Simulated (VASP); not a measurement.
# TiAs (P6_3/mmc) in VASP: a series of runs

Aim: see how the results for TiAs move with the level of theory and the settings. Levels: PBEsol+D3(BJ), BLYP+D3(BJ), LDA. Tasks: single point, relaxation of cell and atoms.

Everything below comes from runs of VASP 6.6.1. Logs are shortened: lines on timing, memory, paths and dates and some standing lists are left out, and cuts for length are marked.

## 1. The cell of the first run

Symmetry: P6_3/mmc, No. 194, hexagonal system. The conventional cell has a = 3.536 Å, b = 3.536 Å, c = 6.061 Å, α = 90.00°, β = 90.00°, γ = 120.00°. Within 3.6 Å of Ti (site symmetry -3m) lie 6 As at 2.54 Å and 8 Ti at 3.03 to 3.54 Å. Within 3.7 Å of As (site symmetry -6m2) lie 6 Ti at 2.54 Å and 12 As at 3.54 to 3.65 Å.

## 2. Single point, PBEsol+D3(BJ)

The input, INCAR:

```
SYSTEM = TiAs
PREC = Accurate
ENCUT = 520
EDIFF = 1E-6
ISMEAR = -1
SIGMA = 0.1
LREAL = .False.
LASPH = .True.
NELM = 60
ALGO = Normal
ISIF = 2
LWAVE = .False.
LCHARG = .True.
GGA = PS
IVDW = 12
LELF = .True.
LVHAR = .True.
NBANDS = 25
```

The input, KPOINTS:

```
regular mesh
0
Gamma
  7 7 4
  0 0 0
```

The input, POSCAR:

```
TiAs
1.0
    3.5357233031      0.0000000000      0.0000000000
   -1.7678616515      3.0620262012      0.0000000000
    0.0000000000      0.0000000000      6.0613223045
Ti As
2 2
Direct
    0.0000000000      0.0000000000      0.5000000000
    0.0000000000      0.0000000000      0.0000000000
    0.6666666667      0.3333333333      0.7500000000
    0.3333333333      0.6666666667      0.2500000000
```

Potentials or basis: VASP PAW PBE potentials, release 64 (Ti_sv, As).

Run with:

```sh
$ cat potpaw_PBE.64/Ti_sv/POTCAR potpaw_PBE.64/As/POTCAR > POTCAR
$ mpirun -np 1 vasp_std > vasp.out
```

OUTCAR:

```text
SYSTEM = TiAs
   PREC = Accurate
   ENCUT = 520
   EDIFF = 1E-6
   ISMEAR = -1
   LREAL = .False.
   LASPH = .True.
   NELM = 60
   ISIF = 2
   GGA = PS
   IVDW = 12
 IVDW          = 12

 ion  position               nearest neighbor table
   1  0.000  0.000  0.500-   3 2.54   4 2.54   4 2.54   3 2.54   3 2.54   4 2.54
   2  0.000  0.000  0.000-   3 2.54   4 2.54   4 2.54   3 2.54   3 2.54   4 2.54
   3  0.667  0.333  0.750-   1 2.54   2 2.54   1 2.54   2 2.54   1 2.54   2 2.54
   4  0.333  0.667  0.250-   1 2.54   2 2.54   1 2.54   2 2.54   1 2.54   2 2.54

  LATTYP: Found a hexagonal cell.
 ALAT       =     3.5357233031
 C/A-ratio  =     1.7143090069

  Lattice vectors:

 A1 = (   3.5357233031,   0.0000000000,   0.0000000000)
 A2 = (  -1.7678616515,   3.0620262012,   0.0000000000)
 A3 = (   0.0000000000,   0.0000000000,   6.0613223045)

Analysis of symmetry for initial positions (statically):
=====================================================================
 Subroutine PRICEL returns:
 Original cell was already a primitive cell.

 Routine SETGRP: Setting up the symmetry group for a
 hexagonal supercell.

 Subroutine GETGRP returns: Found 24 space group operations
 (whereof 12 operations were pure point group operations)
 out of a pool of 24 trial point group operations.

The static configuration has the point symmetry D_3d.
 The point group associated with its full space group is D_6h.

Analysis of symmetry for dynamics (positions and initial velocities):
=====================================================================
 Subroutine PRICEL returns:
 Original cell was already a primitive cell.

 Routine SETGRP: Setting up the symmetry group for a
 hexagonal supercell.

 Subroutine GETGRP returns: Found 24 space group operations
 (whereof 12 operations were pure point group operations)
 out of a pool of 24 trial point group operations.

The dynamic configuration has the point symmetry D_3d.
 The point group associated with its full space group is D_6h.

 Subroutine INISYM returns: Found 24 space group operations
 (whereof 12 operations are pure point group operations),
 and found     1 'primitive' translations

----------------------------------------------------------------------------------------

                                     Primitive cell

  volume of cell :      65.6228

  direct lattice vectors                    reciprocal lattice vectors
     3.535723303  0.000000000  0.000000000     0.282827562  0.163290569  0.000000000
    -1.767861652  3.062026201  0.000000000     0.000000000  0.326581138  0.000000000
     0.000000000  0.000000000  6.061322304     0.000000000  0.000000000  0.164980503

  length of vectors
     3.535723303  3.535723303  6.061322304     0.326581138  0.326581138  0.164980503

  position of ions in fractional coordinates (direct lattice)
     0.000000000  0.000000000  0.500000000
     0.000000000  0.000000000  0.000000000
     0.666666667  0.333333333  0.750000000
     0.333333333  0.666666667  0.250000000

  ion indices of the primitive-cell ions
   primitive index   ion index
                 1           1
                 2           2
                 3           3
                 4           4

----------------------------------------------------------------------------------------

 KPOINTS: regular mesh

Automatic generation of k-mesh.
 Grid dimensions read from file:
 generate k-points for:    7    7    4

 Generating k-lattice:

  Cartesian coordinates                     Fractional coordinates (reciprocal lattice)
     0.040403937  0.023327224  0.000000000     0.142857143  0.000000000  0.000000000
     0.000000000  0.046654448  0.000000000     0.000000000  0.142857143  0.000000000
     0.000000000  0.000000000  0.041245126     0.000000000  0.000000000  0.250000000

  Length of vectors
     0.046654448  0.046654448  0.041245126

  Shift w.r.t. Gamma in fractional coordinates (k-lattice)
     0.000000000  0.000000000  0.000000000

 Subroutine IBZKPT returns following result:
 ===========================================

 Found     24 irreducible k-points:

 Following reciprocal coordinates:
            Coordinates               Weight
  0.000000  0.000000  0.000000      1.000000
  0.142857  0.000000  0.000000      6.000000
  0.285714  0.000000  0.000000      6.000000
  0.428571  0.000000  0.000000      6.000000
  0.142857  0.142857  0.000000      6.000000
  0.285714  0.142857  0.000000     12.000000
[... 16 lines left out ...]
  0.428571  0.142857  0.500000      6.000000
  0.285714  0.285714  0.500000      6.000000
   k-points           NKPTS =     24   k-points in BZ     NKDIM =     24   number of bands    NBANDS=     25
   number of dos      NEDOS =    301   number of ions     NIONS =      4
   total plane-waves  NPLWV =  37632
   dimension x,y,z NGX =    28 NGY =   28 NGZ =   48
   dimension x,y,z NGXF=    56 NGYF=   56 NGZF=   96
   ions per type =               2   2
   NGX,Y,Z   is equivalent  to a cutoff of  13.17, 13.17, 13.17 a.u.
   NGXF,Y,Z  is equivalent  to a cutoff of  26.33, 26.33, 26.33 a.u.
 SYSTEM =  TiAs
   PREC   = accura    normal or accurate (medium, high low for compatibility)
   ISTART =      0    job   : 0-new  1-cont  2-samecut
   ICHARG =      2    charge: 1-file 2-atom 10-const
   ISPIN  =      1    spin polarized calculation?
   LNONCOLLINEAR =      F non collinear calculations
   LSORBIT =      F    spin-orbit coupling
   LASPH  =      T    aspherical Exc in radial PAW
   ENCUT  =  520.0 eV  38.22 Ry    6.18 a.u.   6.57  6.57 11.27*2*pi/ulx,y,z
   NELM   =     60;   NELMIN=  2; NELMDL= -5     # of ELM steps
   EDIFF  = 0.1E-05   stopping-criterion for ELM
   LREAL  =      F    real-space projection
   EDIFFG = 0.1E-04   stopping-criterion for IOM
   NSW    =      0    number of steps for IOM
   IBRION =     -1    ionic relax: 0-MD 1-quasi-New 2-CG
   NFREE  =      0    steps in history (QN), initial steepest desc. (CG)
   ISIF   =      2    stress and relaxation
   ISYM   =      2    0-nonsym 1-usesym 2-fastsym
   POTIM  = 0.5000    time-step for ionic-motion
   TEBEG  =    0.0;   TEEND  =   0.0 temperature during run
   PSTRESS=    0.0 pullay stress
   NELECT =      34.0000    total number of electrons
   NUPDOWN=      -1.0000    fix difference up-down
   EMIN   =  10.00;   EMAX   =-10.00  energy-range for DOS
   EFERMI =   0.00;   METHOD = LEGACY
   ISMEAR =    -1;   SIGMA  =   0.10  broadening in eV -4-tet -1-fermi 0-gaus
   EFERMI_NEDOS =   21; number of points for ismear=-14 and -15
   IALGO  =     38    algorithm
   IMIX   =      4    mixing-type and parameters
     AMIX     =   0.40;   BMIX     =  1.00
     AMIX_MAG =   1.60;   BMIX_MAG =  1.00
  volume/ion in A,a.u.               =      16.41       110.71
  Fermi-wavevector in a.u.,A,eV,Ry     =   1.314870  2.484745 23.522898  1.728884
  Thomas-Fermi vector in A             =   2.445093
   LORBIT       =      0    0 simple, 1 ext, 2 COOP (PROOUT), +10 PAW based schemes
   GGA     = PS    functional components
   LHFCALC =     F    Hartree Fock is set to
   AEXX    =    0.0000 exact exchange contribution
   IVDW    =    12    specifies the selected vdW correction
   LEPSILON=     F    determine dielectric tensor
   LRPA    =     F    only Hartree local field effects (RPA)
 non-spin polarized calculation
  energy-cutoff  :      520.00
  volume of cell :       65.62
 maximum number of plane-waves:      1798
 NGX is ok and might be reduce to    28
   NGX = 13   NGY = 13   NGZ = 23

 number of electron      34.0000006 magnetization

 Free energy of the ion-electron system (eV)
  ---------------------------------------------------
  ext. energy  EPLUGINS =         0.00000000
  ---------------------------------------------------
  free energy    TOTEN  =       -30.74703096 eV

  energy without entropy =      -30.66106306  energy(sigma->0) =      -30.70404701

 E-fermi :   8.2637     XC(G=0): -11.5825

 val. band max:        8.2530299683   @ k =   0.0000   0.0000   0.0000
 cond. band min:       8.2920096424   @ k =   0.1429   0.1429   0.5000
 fundamental gap:      0.0389796741
 Fermi energy:         8.2637226662

 k-point     1 :       0.0000    0.0000    0.0000
  band No.  band energies     occupation
      1     -48.6287      2.00000
      2     -48.6008      2.00000
      3     -25.0671      2.00000
      4     -25.0417      2.00000
      5     -25.0417      2.00000
      6     -25.0113      2.00000
[... 17 lines left out ...]
     24      11.4144      0.00000
     25      13.0966      0.00000

 k-point     2 :       0.1429    0.0000    0.0000
  band No.  band energies     occupation
      1     -48.6270      2.00000
      2     -48.5993      2.00000
      3     -25.0624      2.00000
      4     -25.0609      2.00000
      5     -25.0463      2.00000
      6     -25.0281      2.00000
[... 17 lines left out ...]
     24      11.3857      0.00000
     25      12.5425      0.00000

 k-point     3 :       0.2857    0.0000    0.0000
  band No.  band energies     occupation
      1     -48.6234      2.00000
      2     -48.5959      2.00000
      3     -25.1063      2.00000
      4     -25.0658      2.00000
      5     -25.0567      2.00000
      6     -25.0494      2.00000
[... 17 lines left out ...]
     24      11.5657      0.00000
     25      12.4632      0.00000

 k-point     4 :       0.4286    0.0000    0.0000
  band No.  band energies     occupation
      1     -48.6204      2.00000
      2     -48.5931      2.00000
      3     -25.1416      2.00000
      4     -25.0957      2.00000
      5     -25.0651      2.00000
      6     -25.0395      2.00000
[... 17 lines left out ...]
     24      11.6427      0.00000
     25      12.8565      0.00000

 k-point     5 :       0.1429    0.1429    0.0000
  band No.  band energies     occupation
      1     -48.6244      2.00000
      2     -48.5968      2.00000
      3     -25.0910      2.00000
      4     -25.0573      2.00000
      5     -25.0529      2.00000
      6     -25.0523      2.00000
[... 17 lines left out ...]
     24      12.0624      0.00000
     25      12.1663      0.00000

 k-point     6 :       0.2857    0.1429    0.0000
  band No.  band energies     occupation
      1     -48.6211      2.00000
      2     -48.5937      2.00000
      3     -25.1252      2.00000
      4     -25.0817      2.00000
      5     -25.0720      2.00000
      6     -25.0417      2.00000
[... 17 lines left out ...]
     24      11.6015      0.00000
     25      12.7930      0.00000
[... 393 lines left out ...]
 k-point    21 :       0.1429    0.1429    0.5000
  band No.  band energies     occupation
      1     -48.6106      2.00000
      2     -48.6106      2.00000
      3     -25.0721      2.00000
      4     -25.0721      2.00000
      5     -25.0401      2.00000
      6     -25.0401      2.00000
[... 17 lines left out ...]
     24      11.2102      0.00000
     25      12.3662      0.00000

 k-point    22 :       0.2857    0.1429    0.5000
  band No.  band energies     occupation
      1     -48.6074      2.00000
      2     -48.6074      2.00000
      3     -25.1036      2.00000
      4     -25.1036      2.00000
      5     -25.0539      2.00000
      6     -25.0539      2.00000
[... 17 lines left out ...]
     24      11.1815      0.00000
     25      12.5889      0.00000

 k-point    23 :       0.4286    0.1429    0.5000
  band No.  band energies     occupation
      1     -48.6060      2.00000
      2     -48.6060      2.00000
      3     -25.1172      2.00000
      4     -25.1172      2.00000
      5     -25.0602      2.00000
      6     -25.0602      2.00000
[... 17 lines left out ...]
     24      11.0301      0.00000
     25      13.1559      0.00000

 k-point    24 :       0.2857    0.2857    0.5000
  band No.  band energies     occupation
      1     -48.6056      2.00000
      2     -48.6056      2.00000
      3     -25.1039      2.00000
      4     -25.1039      2.00000
      5     -25.0785      2.00000
      6     -25.0785      2.00000
[... 17 lines left out ...]
     24      10.7768      0.00000
     25      13.2990      0.00000

------------------------ aborting loop because EDIFF is reached ----------------------------------------

 Edisp (eV)   -2.22491

 E8    (eV) :    -1.4984

  FORCE on cell =-STRESS in cart. coord.  units (eV):
  Direction    XX          YY          ZZ          XY          YZ          ZX
  --------------------------------------------------------------------------------------
  -------------------------------------------------------------------------------------
  Total       0.15010     0.15010     0.16471     0.00000     0.00000     0.00000
  in kB       3.66470     3.66470     4.02140     0.00000     0.00000     0.00000
  external pressure =        3.78 kB  Pullay stress =        0.00 kB

 VOLUME and BASIS-vectors are now :
 -----------------------------------------------------------------------------
  energy-cutoff  :      520.00
  volume of cell :       65.62
      direct lattice vectors                 reciprocal lattice vectors
     3.535723303  0.000000000  0.000000000     0.282827562  0.163290569  0.000000000
    -1.767861652  3.062026201  0.000000000     0.000000000  0.326581138  0.000000000
     0.000000000  0.000000000  6.061322304     0.000000000  0.000000000  0.164980503

 POSITION                                       TOTAL-FORCE (eV/Angst)
 -----------------------------------------------------------------------------------
      0.00000      0.00000      3.03066        -0.000000      0.000000     -0.000000
      0.00000      0.00000      0.00000        -0.000000      0.000000     -0.000000
      1.76786      1.02068      4.54599        -0.000000      0.000000      0.000000
     -0.00000      2.04135      1.51533         0.000000     -0.000000      0.000000
 -----------------------------------------------------------------------------------
    total drift:                               -0.000000      0.000000      0.000000

  FREE ENERGIE OF THE ION-ELECTRON SYSTEM (eV)
  ---------------------------------------------------
  free  energy   TOTEN  =       -32.9719368393 eV

  energy  without entropy=      -32.8859689387  energy(sigma->0) =      -32.92895289
```

Run time: 69 s. Hardware: 1 thread of Intel Xeon 8259CL, shared host; peak memory 0.21 GiB.

What came out:

```
Free energy                : -32.9719 eV
Pressure                   : 0.4 GPa
Band gap on the k mesh     : zero (bands 17 and 18 overlap by 0.98 eV)
Dispersion energy per atom : -0.556 eV
```

Levels at points of the mesh, in eV from the Fermi level:
| k point | band 15 | band 16 | band 17 | band 18 | band 19 | band 20 |
| --- | --- | --- | --- | --- | --- | --- |
| (0.00, 0.00, 0.00) | -0.07 | -0.07 | -0.01 | -0.01 | 0.69 | 1.31 |
| (0.00, 0.00, 0.50) | -1.84 | -1.84 | 0.53 | 0.53 | 0.53 | 0.53 |

Caveat: the PAW data sets were made with another functional, which shifts forces and pressure a little.

## 3. Single point, BLYP+D3(BJ)

This run uses another cell than the first one, of 16.85 Å³/atom.

The input, INCAR:

```
PREC = Accurate ; ENCUT = 520
EDIFF = 1E-6 ; ISMEAR = -1
SIGMA = 0.1 ; LREAL = F
LASPH = T ; NELM = 80
ALGO = Normal ; ISIF = 2
LWAVE = F ; LCHARG = T
GGA = B5 ; ALDAX = 1.0
AGGAX = 1.0 ; AGGAC = 1.0
ALDAC = 0.0 ; IVDW = 12
VDW_S6 = 1.0 ; VDW_S8 = 2.6996
VDW_A1 = 0.4298 ; VDW_A2 = 4.2359
LELF = T ; LVHAR = T
NBANDS = 25
```

The input, KPOINTS:

```
Automatic mesh
0
Gamma
  7 7 4
```

The input, POSCAR:

```
TiAs
1.0
    3.5950363001      0.0000000000      0.0000000000
   -1.7975181500      3.1133927634      0.0000000000
    0.0000000000      0.0000000000      6.0201002061
Ti As
2 2
Direct
    0.0000000000      0.0000000000      0.5000000000
    0.0000000000      0.0000000000      0.0000000000
    0.6666666667      0.3333333333      0.7500000000
    0.3333333333      0.6666666667      0.2500000000
```

Potentials or basis: VASP PAW PBE potentials, release 64 (Ti_sv, As).

Run with:

```sh
$ cat potpaw_PBE.64/Ti_sv/POTCAR potpaw_PBE.64/As/POTCAR > POTCAR
$ mpirun -np 1 vasp_std > vasp.out
```

Run time: 90 s. Hardware: 1 thread of Intel Xeon 8259CL, shared host; peak memory 0.21 GiB.

Results (log left out):

```yaml
Free_energy: -30.2202 eV
Pressure: 0.6 GPa
Band_gap_on_the_k_mesh: zero (bands 17 and 18 overlap by 0.79 eV)
Dispersion_energy_per_atom: -1.344 eV
```

Stress tensor (GPa, compression positive):
```
0.55 0.00 0.00
0.00 0.55 0.00
0.00 0.00 0.66
```

Levels at points of the mesh, in eV from the Fermi level:
```tsv
k point	band 14	band 15	band 16	band 17	band 18	band 19	band 20	band 21
(0.00, 0.00, 0.00)	-1.39	-0.14	-0.14	-0.08	-0.08	0.69	1.00	1.00
(0.00, 0.00, 0.50)	-1.99	-1.99	-1.99	0.44	0.44	0.44	0.44	1.11
```

Caveat: the PAW data sets were made with another functional, which shifts forces and pressure a little.

## 4. Single point, LDA

This run uses another cell than the first one, of 16.64 Å³/atom.

The input, INCAR:

```
  PREC = Accurate
  ENCUT = 520
  EDIFF = 1E-7
  ISMEAR = -1
  SIGMA = 0.1
  LREAL = F
  LASPH = T
  NELM = 80
  ALGO = Normal
  ISIF = 2
  LWAVE = F
  LCHARG = F
  NBANDS = 25
```

The input, KPOINTS:

```
regular mesh
0
Gamma
  7 7 4
```

The input, POSCAR:

```
TiAs
1.0
    3.5678477126      0.0000000000      0.0000000000
   -1.7839238563      3.0898467560      0.0000000000
    0.0000000000      0.0000000000      6.0383643280
Ti As
2 2
Direct
    0.0000000000      0.0000000000      0.5000000000
    0.0000000000      0.0000000000      0.0000000000
    0.6666666667      0.3333333333      0.7500000000
    0.3333333333      0.6666666667      0.2500000000
```

Potentials or basis: VASP PAW LDA potentials, release 64 (Ti_sv, As).

Run with:

```sh
$ cat potpaw_LDA.64/Ti_sv/POTCAR potpaw_LDA.64/As/POTCAR > POTCAR
$ mpirun -np 1 vasp_std > vasp.out
```

It took 60 s on 1 thread of Intel Xeon 8259CL, shared host; peak memory 0.18 GiB.

Results (log left out):

```
Free energy            : -31.9217 eV
Pressure               : 0.5 GPa
Band gap on the k mesh : zero (bands 17 and 18 overlap by 0.88 eV)
```

Stress tensor (GPa, compression positive):
```
0.50 0.00 0.00
0.00 0.50 0.00
0.00 0.00 0.59
```

Levels at points of the mesh, in eV from the Fermi level:
| k point | band 13 | band 14 | band 15 | band 16 | band 17 | band 18 | band 19 | band 20 | band 21 | band 22 |
| --- | --- | --- | --- | --- | --- | --- | --- | --- | --- | --- |
| (0.00, 0.00, 0.00) | -2.77 | -1.42 | -0.12 | -0.12 | -0.03 | -0.03 | 0.76 | 1.20 | 1.20 | 1.58 |
| (0.00, 0.00, 0.50) | -1.88 | -1.88 | -1.88 | -1.88 | 0.48 | 0.48 | 0.48 | 0.48 | 1.19 | 1.19 |

[end of part 1 of 2]
